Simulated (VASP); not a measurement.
# SrCuO3 (Pm-3m) in VASP: notebook, part 2 of 2

VASP 6.6.1. The steps go on from the part before.

### Step 4. Single point, r2SCAN

This run uses another cell than the first one, of 10.83 Å³/atom.

POSCAR

```
SrCuO3
1.0
    3.7832940967      0.0000000000      0.0000000000
    0.0000000000      3.7832940967      0.0000000000
    0.0000000000      0.0000000000      3.7832940967
Sr Cu O
1 1 3
Direct
    0.5000000000      0.5000000000      0.5000000000
    0.0000000000      0.0000000000      0.0000000000
    0.5000000000      0.0000000000      0.0000000000
    0.0000000000      0.5000000000      0.0000000000
    0.0000000000      0.0000000000      0.5000000000
```

INCAR.step1

```
SYSTEM = SrCuO3
ALGO     = Normal         ! electronic algorithm
EDIFF    = 1E-4           ! SCF threshold, eV
ENCUT    = 520            ! plane-wave cutoff, eV
GGA      = PE             ! functional
ISMEAR   = 1              ! smearing method
LASPH    = .TRUE.         ! aspherical terms in the spheres
LCHARG   = .FALSE.        ! write CHGCAR
LREAL    = .FALSE.        ! projectors in reciprocal space
LWAVE    = .TRUE.         ! write WAVECAR
NBANDS   = 28             ! bands
NELM     = 60             ! most SCF steps
PREC     = Accurate       ! precision mode
SIGMA    = 0.05           ! smearing width, eV
```

INCAR.step2

```
SYSTEM = SrCuO3
ALGO     = Normal         ! electronic algorithm
EDIFF    = 1E-6           ! SCF threshold, eV
ENCUT    = 520            ! plane-wave cutoff, eV
ISIF     = 2              ! what is computed and relaxed
ISMEAR   = 1              ! smearing method
ISTART   = 1            
LASPH    = .TRUE.         ! aspherical terms in the spheres
LCHARG   = .FALSE.        ! write CHGCAR
LMIXTAU  = .TRUE.       
LREAL    = .FALSE.        ! projectors in reciprocal space
LWAVE    = .FALSE.        ! write WAVECAR
METAGGA  = R2SCAN         ! meta-GGA
NBANDS   = 28             ! bands
NELM     = 60             ! most SCF steps
PREC     = Accurate       ! precision mode
SIGMA    = 0.05           ! smearing width, eV
```

KPOINTS

```
k-points
0
G
  5 5 5
  0 0 0
```

Potentials or basis: VASP PAW PBE potentials, release 64 (Sr_sv, Cu, O).

Command:

```
cat potpaw_PBE.64/Sr_sv/POTCAR potpaw_PBE.64/Cu/POTCAR potpaw_PBE.64/O/POTCAR > POTCAR
cp INCAR.step1 INCAR
mpirun -np 1 vasp_std > vasp.out
cp INCAR.step2 INCAR
mpirun -np 1 vasp_std > vasp.out
```

OUTCAR:

```text
SYSTEM = SrCuO3
   EDIFF = 1E-6
   ENCUT = 520
   ISIF = 2
   ISMEAR = 1
   ISTART = 1
   LASPH = .TRUE.
   LREAL = .FALSE.
   METAGGA = R2SCAN
   NELM = 60
   PREC = Accurate

 ion  position               nearest neighbor table
   1  0.500  0.500  0.500-   3 2.68   4 2.68   5 2.68   3 2.68   4 2.68   3 2.68   5 2.68   3 2.68
                             4 2.68   5 2.68   4 2.68   5 2.68   2 3.28   2 3.28   2 3.28   2 3.28
   2  0.000  0.000  0.000-   3 1.89   4 1.89   5 1.89   5 1.89   4 1.89   3 1.89   1 3.28   1 3.28
                             1 3.28   1 3.28   1 3.28   1 3.28   1 3.28   1 3.28
   3  0.500  0.000  0.000-   2 1.89   2 1.89   1 2.68   1 2.68   1 2.68   1 2.68
   4  0.000  0.500  0.000-   2 1.89   2 1.89   1 2.68   1 2.68   1 2.68   1 2.68
   5  0.000  0.000  0.500-   2 1.89   2 1.89   1 2.68   1 2.68   1 2.68   1 2.68

  LATTYP: Found a simple cubic cell.
 ALAT       =     3.7832940967

  Lattice vectors:

 A1 = (   3.7832940967,   0.0000000000,   0.0000000000)
 A2 = (   0.0000000000,   3.7832940967,   0.0000000000)
 A3 = (   0.0000000000,   0.0000000000,   3.7832940967)

Analysis of symmetry for initial positions (statically):
=====================================================================
 Subroutine PRICEL returns:
 Original cell was already a primitive cell.

 Routine SETGRP: Setting up the symmetry group for a
 simple cubic supercell.

 Subroutine GETGRP returns: Found 48 space group operations
 (whereof 48 operations were pure point group operations)
 out of a pool of 48 trial point group operations.

The static configuration has the point symmetry O_h .

Analysis of symmetry for dynamics (positions and initial velocities):
=====================================================================
 Subroutine PRICEL returns:
 Original cell was already a primitive cell.

 Routine SETGRP: Setting up the symmetry group for a
 simple cubic supercell.

 Subroutine GETGRP returns: Found 48 space group operations
 (whereof 48 operations were pure point group operations)
 out of a pool of 48 trial point group operations.

The dynamic configuration has the point symmetry O_h .

 Subroutine INISYM returns: Found 48 space group operations
 (whereof 48 operations are pure point group operations),
 and found     1 'primitive' translations

----------------------------------------------------------------------------------------

                                     Primitive cell

  volume of cell :      54.1515

  direct lattice vectors                    reciprocal lattice vectors
     3.783294097  0.000000000  0.000000000     0.264319922  0.000000000  0.000000000
     0.000000000  3.783294097  0.000000000     0.000000000  0.264319922  0.000000000
     0.000000000  0.000000000  3.783294097     0.000000000  0.000000000  0.264319922

  length of vectors
     3.783294097  3.783294097  3.783294097     0.264319922  0.264319922  0.264319922

  position of ions in fractional coordinates (direct lattice)
     0.500000000  0.500000000  0.500000000
     0.000000000  0.000000000  0.000000000
     0.500000000  0.000000000  0.000000000
     0.000000000  0.500000000  0.000000000
     0.000000000  0.000000000  0.500000000

  ion indices of the primitive-cell ions
   primitive index   ion index
[... 34 lines left out ...]
  0.000000  0.000000  0.000000      1.000000
  0.200000  0.000000  0.000000      6.000000
  0.400000  0.000000  0.000000      6.000000
  0.200000  0.200000  0.000000     12.000000
  0.400000  0.200000  0.000000     24.000000
  0.400000  0.400000  0.000000     12.000000
  0.200000  0.200000  0.200000      8.000000
  0.400000  0.200000  0.200000     24.000000
  0.400000  0.400000  0.200000     24.000000
  0.400000  0.400000  0.400000      8.000000
   k-points           NKPTS =     10   k-points in BZ     NKDIM =     10   number of bands    NBANDS=     28
   number of dos      NEDOS =    301   number of ions     NIONS =      5
   total plane-waves  NPLWV =  21952
   dimension x,y,z NGX =    28 NGY =   28 NGZ =   28
   dimension x,y,z NGXF=    56 NGYF=   56 NGZF=   56
   ions per type =               1   1   3
   NGX,Y,Z   is equivalent  to a cutoff of  12.30, 12.30, 12.30 a.u.
   NGXF,Y,Z  is equivalent  to a cutoff of  24.61, 24.61, 24.61 a.u.
 SYSTEM =  SrCuO3
   PREC   = accura    normal or accurate (medium, high low for compatibility)
   ISTART =      1    job   : 0-new  1-cont  2-samecut
   ICHARG =      0    charge: 1-file 2-atom 10-const
   ISPIN  =      1    spin polarized calculation?
   LNONCOLLINEAR =      F non collinear calculations
   LSORBIT =      F    spin-orbit coupling
   LASPH  =      T    aspherical Exc in radial PAW
   ENCUT  =  520.0 eV  38.22 Ry    6.18 a.u.   7.03  7.03  7.03*2*pi/ulx,y,z
   NELM   =     60;   NELMIN=  2; NELMDL=  0     # of ELM steps
   EDIFF  = 0.1E-05   stopping-criterion for ELM
   LREAL  =      F    real-space projection
   EDIFFG = 0.1E-04   stopping-criterion for IOM
   NSW    =      0    number of steps for IOM
   IBRION =     -1    ionic relax: 0-MD 1-quasi-New 2-CG
   NFREE  =      0    steps in history (QN), initial steepest desc. (CG)
   ISIF   =      2    stress and relaxation
   ISYM   =      2    0-nonsym 1-usesym 2-fastsym
   POTIM  = 0.5000    time-step for ionic-motion
   TEBEG  =    0.0;   TEEND  =   0.0 temperature during run
   PSTRESS=    0.0 pullay stress
   NELECT =      39.0000    total number of electrons
   NUPDOWN=      -1.0000    fix difference up-down
   EMIN   =  10.00;   EMAX   =-10.00  energy-range for DOS
   EFERMI =   0.00;   METHOD = LEGACY
   ISMEAR =     1;   SIGMA  =   0.05  broadening in eV -4-tet -1-fermi 0-gaus
   EFERMI_NEDOS =   21; number of points for ismear=-14 and -15
   IALGO  =     38    algorithm
   IMIX   =      4    mixing-type and parameters
     AMIX     =   0.40;   BMIX     =  1.00
     AMIX_MAG =   1.60;   BMIX_MAG =  1.00
  volume/ion in A,a.u.               =      10.83        73.09
  Fermi-wavevector in a.u.,A,eV,Ry     =   1.467437  2.773055 29.298414  2.153373
  Thomas-Fermi vector in A             =   2.583055
   LORBIT       =      0    0 simple, 1 ext, 2 COOP (PROOUT), +10 PAW based schemes
   METAGGA = R2SCAN    functional components
   LHFCALC =     F    Hartree Fock is set to
   AEXX    =    0.0000 exact exchange contribution
   IVDW    =     0    specifies the selected vdW correction
   LEPSILON=     F    determine dielectric tensor
   LRPA    =     F    only Hartree local field effects (RPA)
 non-spin polarized calculation
 Methfessel and Paxton  Order N= 1 SIGMA  =   0.05
  energy-cutoff  :      520.00
  volume of cell :       54.15
 maximum number of plane-waves:      1472
   NGX = 15   NGY = 15   NGZ = 15

 number of electron      38.9999967 magnetization

 Free energy of the ion-electron system (eV)
  ---------------------------------------------------
  ext. energy  EPLUGINS =         0.00000000
  ---------------------------------------------------
  free energy    TOTEN  =       -51.48510852 eV

  energy without entropy =      -51.48567612  energy(sigma->0) =      -51.48529772

 E-fermi :   3.2257     XC(G=0): -12.3647

 val. band max:        3.1469085435   @ k =   0.4000   0.4000   0.2000
 cond. band min:       3.2404755204   @ k =   0.4000   0.4000   0.4000
 fundamental gap:      0.0935669769
 Fermi energy:         3.2256954828

 k-point     1 :       0.0000    0.0000    0.0000
  band No.  band energies     occupation
      1     -29.7230      2.00000
      2     -15.9646      2.00000
      3     -14.2092      2.00000
      4     -14.2092      2.00000
      5     -11.1344      2.00000
      6     -11.1344      2.00000
[... 299 lines left out ...]
     27      16.6692      0.00000
     28      18.5679      0.00000

------------------------ aborting loop because EDIFF is reached ----------------------------------------

  FORCE on cell =-STRESS in cart. coord.  units (eV):
  Direction    XX          YY          ZZ          XY          YZ          ZX
  --------------------------------------------------------------------------------------
  -------------------------------------------------------------------------------------
  Total        2.1423316      2.1423316      2.1423316      0.0000000     -0.0000000     -0.0000000
  in kB       63.3850681     63.3850681     63.3850681      0.0000000     -0.0000000     -0.0000000
  external PRESSURE =      63.3850681 kB  Pullay stress =       0.0000000 kB

 VOLUME and BASIS-vectors are now :
 -----------------------------------------------------------------------------
  energy-cutoff  :      520.00
  volume of cell :       54.15
      direct lattice vectors                 reciprocal lattice vectors
     3.783294097  0.000000000  0.000000000     0.264319922  0.000000000  0.000000000
     0.000000000  3.783294097  0.000000000     0.000000000  0.264319922  0.000000000
     0.000000000  0.000000000  3.783294097     0.000000000  0.000000000  0.264319922

 POSITION                                       TOTAL-FORCE (eV/Angst)
 -----------------------------------------------------------------------------------
      1.89165      1.89165      1.89165         0.000000      0.000000      0.000000
      0.00000      0.00000      0.00000         0.000000      0.000000      0.000000
      1.89165      0.00000      0.00000         0.000000      0.000000      0.000000
      0.00000      1.89165      0.00000         0.000000      0.000000      0.000000
      0.00000      0.00000      1.89165         0.000000      0.000000      0.000000
 -----------------------------------------------------------------------------------
    total drift:                               -0.000000      0.000000     -0.000000

  FREE ENERGIE OF THE ION-ELECTRON SYSTEM (eV)
  ---------------------------------------------------
  free  energy   TOTEN  =       -51.4851085170 eV

  energy  without entropy=      -51.4856761215  energy(sigma->0) =      -51.48529772
```

It took 44 s on 1 thread of Intel Xeon Platinum 8488C (Sapphire Rapids), shared host; peak memory 0.17 GiB.

What came out:

```
Free energy            : -51.4851 eV
Pressure               : 6.3 GPa
Band gap on the k mesh : zero (an odd number of electrons rules out a gap without spin polarisation)
```

Levels at points of the mesh, in eV from the Fermi level:
| k point | band 17 | band 18 | band 19 | band 20 | band 21 | band 22 | band 23 | band 24 |
| --- | --- | --- | --- | --- | --- | --- | --- | --- |
| (0.00, 0.00, 0.00) | -1.11 | -1.11 | -0.34 | -0.34 | -0.34 | 6.76 | 6.76 | 8.19 |

Caveat: the cell stands under pressure; the PAW data sets were made with another functional, which shifts forces and pressure a little; an odd number of electrons without spin polarisation forces a metal; a magnetic or distorted state may lie lower; semilocal functionals often make such compounds metallic where correlation or magnetic order opens a gap, which also shifts bond lengths.

### Step 5. Single point, r2SCAN

This run uses another cell than the first one, of 11.16 Å³/atom.

POSCAR: that of step 4 with these lines changed.

```diff
@@ -2,5 +2,5 @@
 1.0
-    3.7832940967      0.0000000000      0.0000000000
-    0.0000000000      3.7832940967      0.0000000000
-    0.0000000000      0.0000000000      3.7832940967
+    3.8211379536      0.0000000000      0.0000000000
+    0.0000000000      3.8211379536      0.0000000000
+    0.0000000000      0.0000000000      3.8211379536
 Sr Cu O
```

INCAR.step1

```
SYSTEM = SrCuO3
ALGO = Normal ; EDIFF = 1E-4
ENCUT = 520 ; GGA = PE
ISMEAR = 1 ; LASPH = .TRUE.
LCHARG = .FALSE. ; LREAL = .FALSE.
LWAVE = .TRUE. ; NBANDS = 28
NELM = 100 ; PREC = Accurate
SIGMA = 0.05
```

INCAR.step2

```
SYSTEM = SrCuO3
ALGO = Normal ; EDIFF = 1E-7
ENCUT = 520 ; ISIF = 2
ISMEAR = 1 ; ISTART = 1
LASPH = .TRUE. ; LCHARG = .TRUE.
LELF = .TRUE. ; LMIXTAU = .TRUE.
LREAL = .FALSE. ; LVHAR = .TRUE.
LWAVE = .FALSE. ; METAGGA = R2SCAN
NBANDS = 28 ; NELM = 100
PREC = Accurate ; SIGMA = 0.05
```

KPOINTS is that of step 4.

Potentials or basis: VASP PAW PBE potentials, release 64 (Sr_sv, Cu, O).

Command:

```
cat potpaw_PBE.64/Sr_sv/POTCAR potpaw_PBE.64/Cu/POTCAR potpaw_PBE.64/O/POTCAR > POTCAR
cp INCAR.step1 INCAR
mpirun -np 1 vasp_std > vasp.out
cp INCAR.step2 INCAR
mpirun -np 1 vasp_std > vasp.out
```

OUTCAR:

```text
SYSTEM = SrCuO3
   EDIFF = 1E-7
   ENCUT = 520
   ISIF = 2
   ISMEAR = 1
   ISTART = 1
   LASPH = .TRUE.
   LREAL = .FALSE.
   METAGGA = R2SCAN
   NELM = 100
   PREC = Accurate

 ion  position               nearest neighbor table
   1  0.500  0.500  0.500-   3 2.70   4 2.70   5 2.70   3 2.70   4 2.70   3 2.70   5 2.70   3 2.70
                             4 2.70   5 2.70   4 2.70   5 2.70   2 3.31   2 3.31   2 3.31   2 3.31
   2  0.000  0.000  0.000-   3 1.91   4 1.91   5 1.91   5 1.91   4 1.91   3 1.91   1 3.31   1 3.31
[... 501 lines left out ...]
  -------------------------------------------------------------------------------------
  Total        0.4479565      0.4479565      0.4479565      0.0000000      0.0000000      0.0000000
  in kB       12.8637705     12.8637705     12.8637705      0.0000000      0.0000000      0.0000000
  external PRESSURE =      12.8637705 kB  Pullay stress =       0.0000000 kB

 VOLUME and BASIS-vectors are now :
 -----------------------------------------------------------------------------
  energy-cutoff  :      520.00
  volume of cell :       55.79
      direct lattice vectors                 reciprocal lattice vectors
     3.821137954  0.000000000  0.000000000     0.261702145  0.000000000  0.000000000
     0.000000000  3.821137954  0.000000000     0.000000000  0.261702145  0.000000000
     0.000000000  0.000000000  3.821137954     0.000000000  0.000000000  0.261702145

 POSITION                                       TOTAL-FORCE (eV/Angst)
 -----------------------------------------------------------------------------------
      1.91057      1.91057      1.91057         0.000000      0.000000      0.000000
      0.00000      0.00000      0.00000         0.000000      0.000000      0.000000
      1.91057      0.00000      0.00000         0.000000      0.000000      0.000000
      0.00000      1.91057      0.00000         0.000000      0.000000      0.000000
      0.00000      0.00000      1.91057         0.000000      0.000000      0.000000
 -----------------------------------------------------------------------------------
    total drift:                               -0.000000      0.000000     -0.000000

  FREE ENERGIE OF THE ION-ELECTRON SYSTEM (eV)
  ---------------------------------------------------
  free  energy   TOTEN  =       -51.5258840994 eV

  energy  without entropy=      -51.5268320249  energy(sigma->0) =      -51.52620007
```

OSZICAR.step1:

```text
N       E                     dE             d eps       ncg     rms          rms(c)
DAV:   1     0.364177239750E+03    0.36418E+03   -0.19922E+04   592   0.170E+03
DAV:   2     0.119837485289E+01   -0.36298E+03   -0.34045E+03   604   0.415E+02
DAV:   3    -0.381726465936E+02   -0.39371E+02   -0.38206E+02   768   0.138E+02
DAV:   4    -0.399433902830E+02   -0.17707E+01   -0.17605E+01   900   0.248E+01
DAV:   5    -0.399773434412E+02   -0.33953E-01   -0.33931E-01   680   0.278E+00    0.309E+01
DAV:   6    -0.413198120878E+02   -0.13425E+01   -0.10614E+02   708   0.199E+02    0.251E+01
DAV:   7    -0.270311480343E+02    0.14289E+02   -0.32761E+01   720   0.149E+02    0.121E+01
DAV:   8    -0.269553240667E+02    0.75824E-01   -0.40173E+00   844   0.438E+01    0.637E+00
DAV:   9    -0.273030146113E+02   -0.34769E+00   -0.47940E+00   764   0.554E+01    0.693E+00
DAV:  10    -0.267794017512E+02    0.52361E+00   -0.23041E+00   656   0.332E+01    0.510E-01
DAV:  11    -0.267968459852E+02   -0.17444E-01   -0.11081E-01   820   0.705E+00    0.121E+00
DAV:  12    -0.268013128811E+02   -0.44669E-02   -0.82081E-03   848   0.902E-01    0.132E+00
DAV:  13    -0.268013177010E+02   -0.48199E-05   -0.17304E-04   424   0.735E-02
   1 F= -.26801318E+02 E0= -.26801333E+02  d E =0.454101E-04
```

Run time: 54 s. Hardware: 1 thread of Intel Xeon Platinum 8488C (Sapphire Rapids), shared host; peak memory 0.17 GiB.

What came out:

| Quantity | Value |
| --- | --- |
| Free energy | -51.5259 eV |
| Pressure | 1.3 GPa |
| Band gap on the k mesh | zero (an odd number of electrons rules out a gap without spin polarisation) |

Levels at points of the mesh, in eV from the Fermi level:
```csv
k point,band 17,band 18,band 19,band 20,band 21,band 22,band 23,band 24
"(0.00, 0.00, 0.00)",-1.05,-1.05,-0.33,-0.33,-0.33,6.74,6.74,7.84
```

Caveat: the PAW data sets were made with another functional, which shifts forces and pressure a little; an odd number of electrons without spin polarisation forces a metal; a magnetic or distorted state may lie lower; semilocal functionals often make such compounds metallic where correlation or magnetic order opens a gap, which also shifts bond lengths. With open d or f shells a metallic result of r2SCAN can be an artefact of self-interaction; +U or a hybrid may open a gap.

### Step 6. Overview

```csv
cell,gap on the mesh (eV),pressure (GPa)
"a = 3.694 Å, 5 atoms",none,21.8
"a = 3.750 Å, 5 atoms",none,11.5
"a = 3.783 Å, 5 atoms",none,6.3
"a = 3.821 Å, 5 atoms",none,1.3
```

Alike in all rows: task single point; level r2SCAN; potentials or basis VASP PAW PBE potentials, release 64 (Sr_sv, Cu, O); no spin polarisation; k mesh 5 × 5 × 5; cutoff (eV) 520; smearing methfessel-paxton 0.05 eV.

Caveats: the PAW data sets were made with another functional, which shifts forces and pressure a little; an odd number of electrons without spin polarisation forces a metal; a magnetic or distorted state may lie lower; semilocal functionals often make such compounds metallic where correlation or magnetic order opens a gap, which also shifts bond lengths; the cell stands under pressure (at least some runs).

Absolute energies hang on the potentials; compare differences alone.

The gap in the log of VASP goes by the Fermi energy; the results here count the filled bands.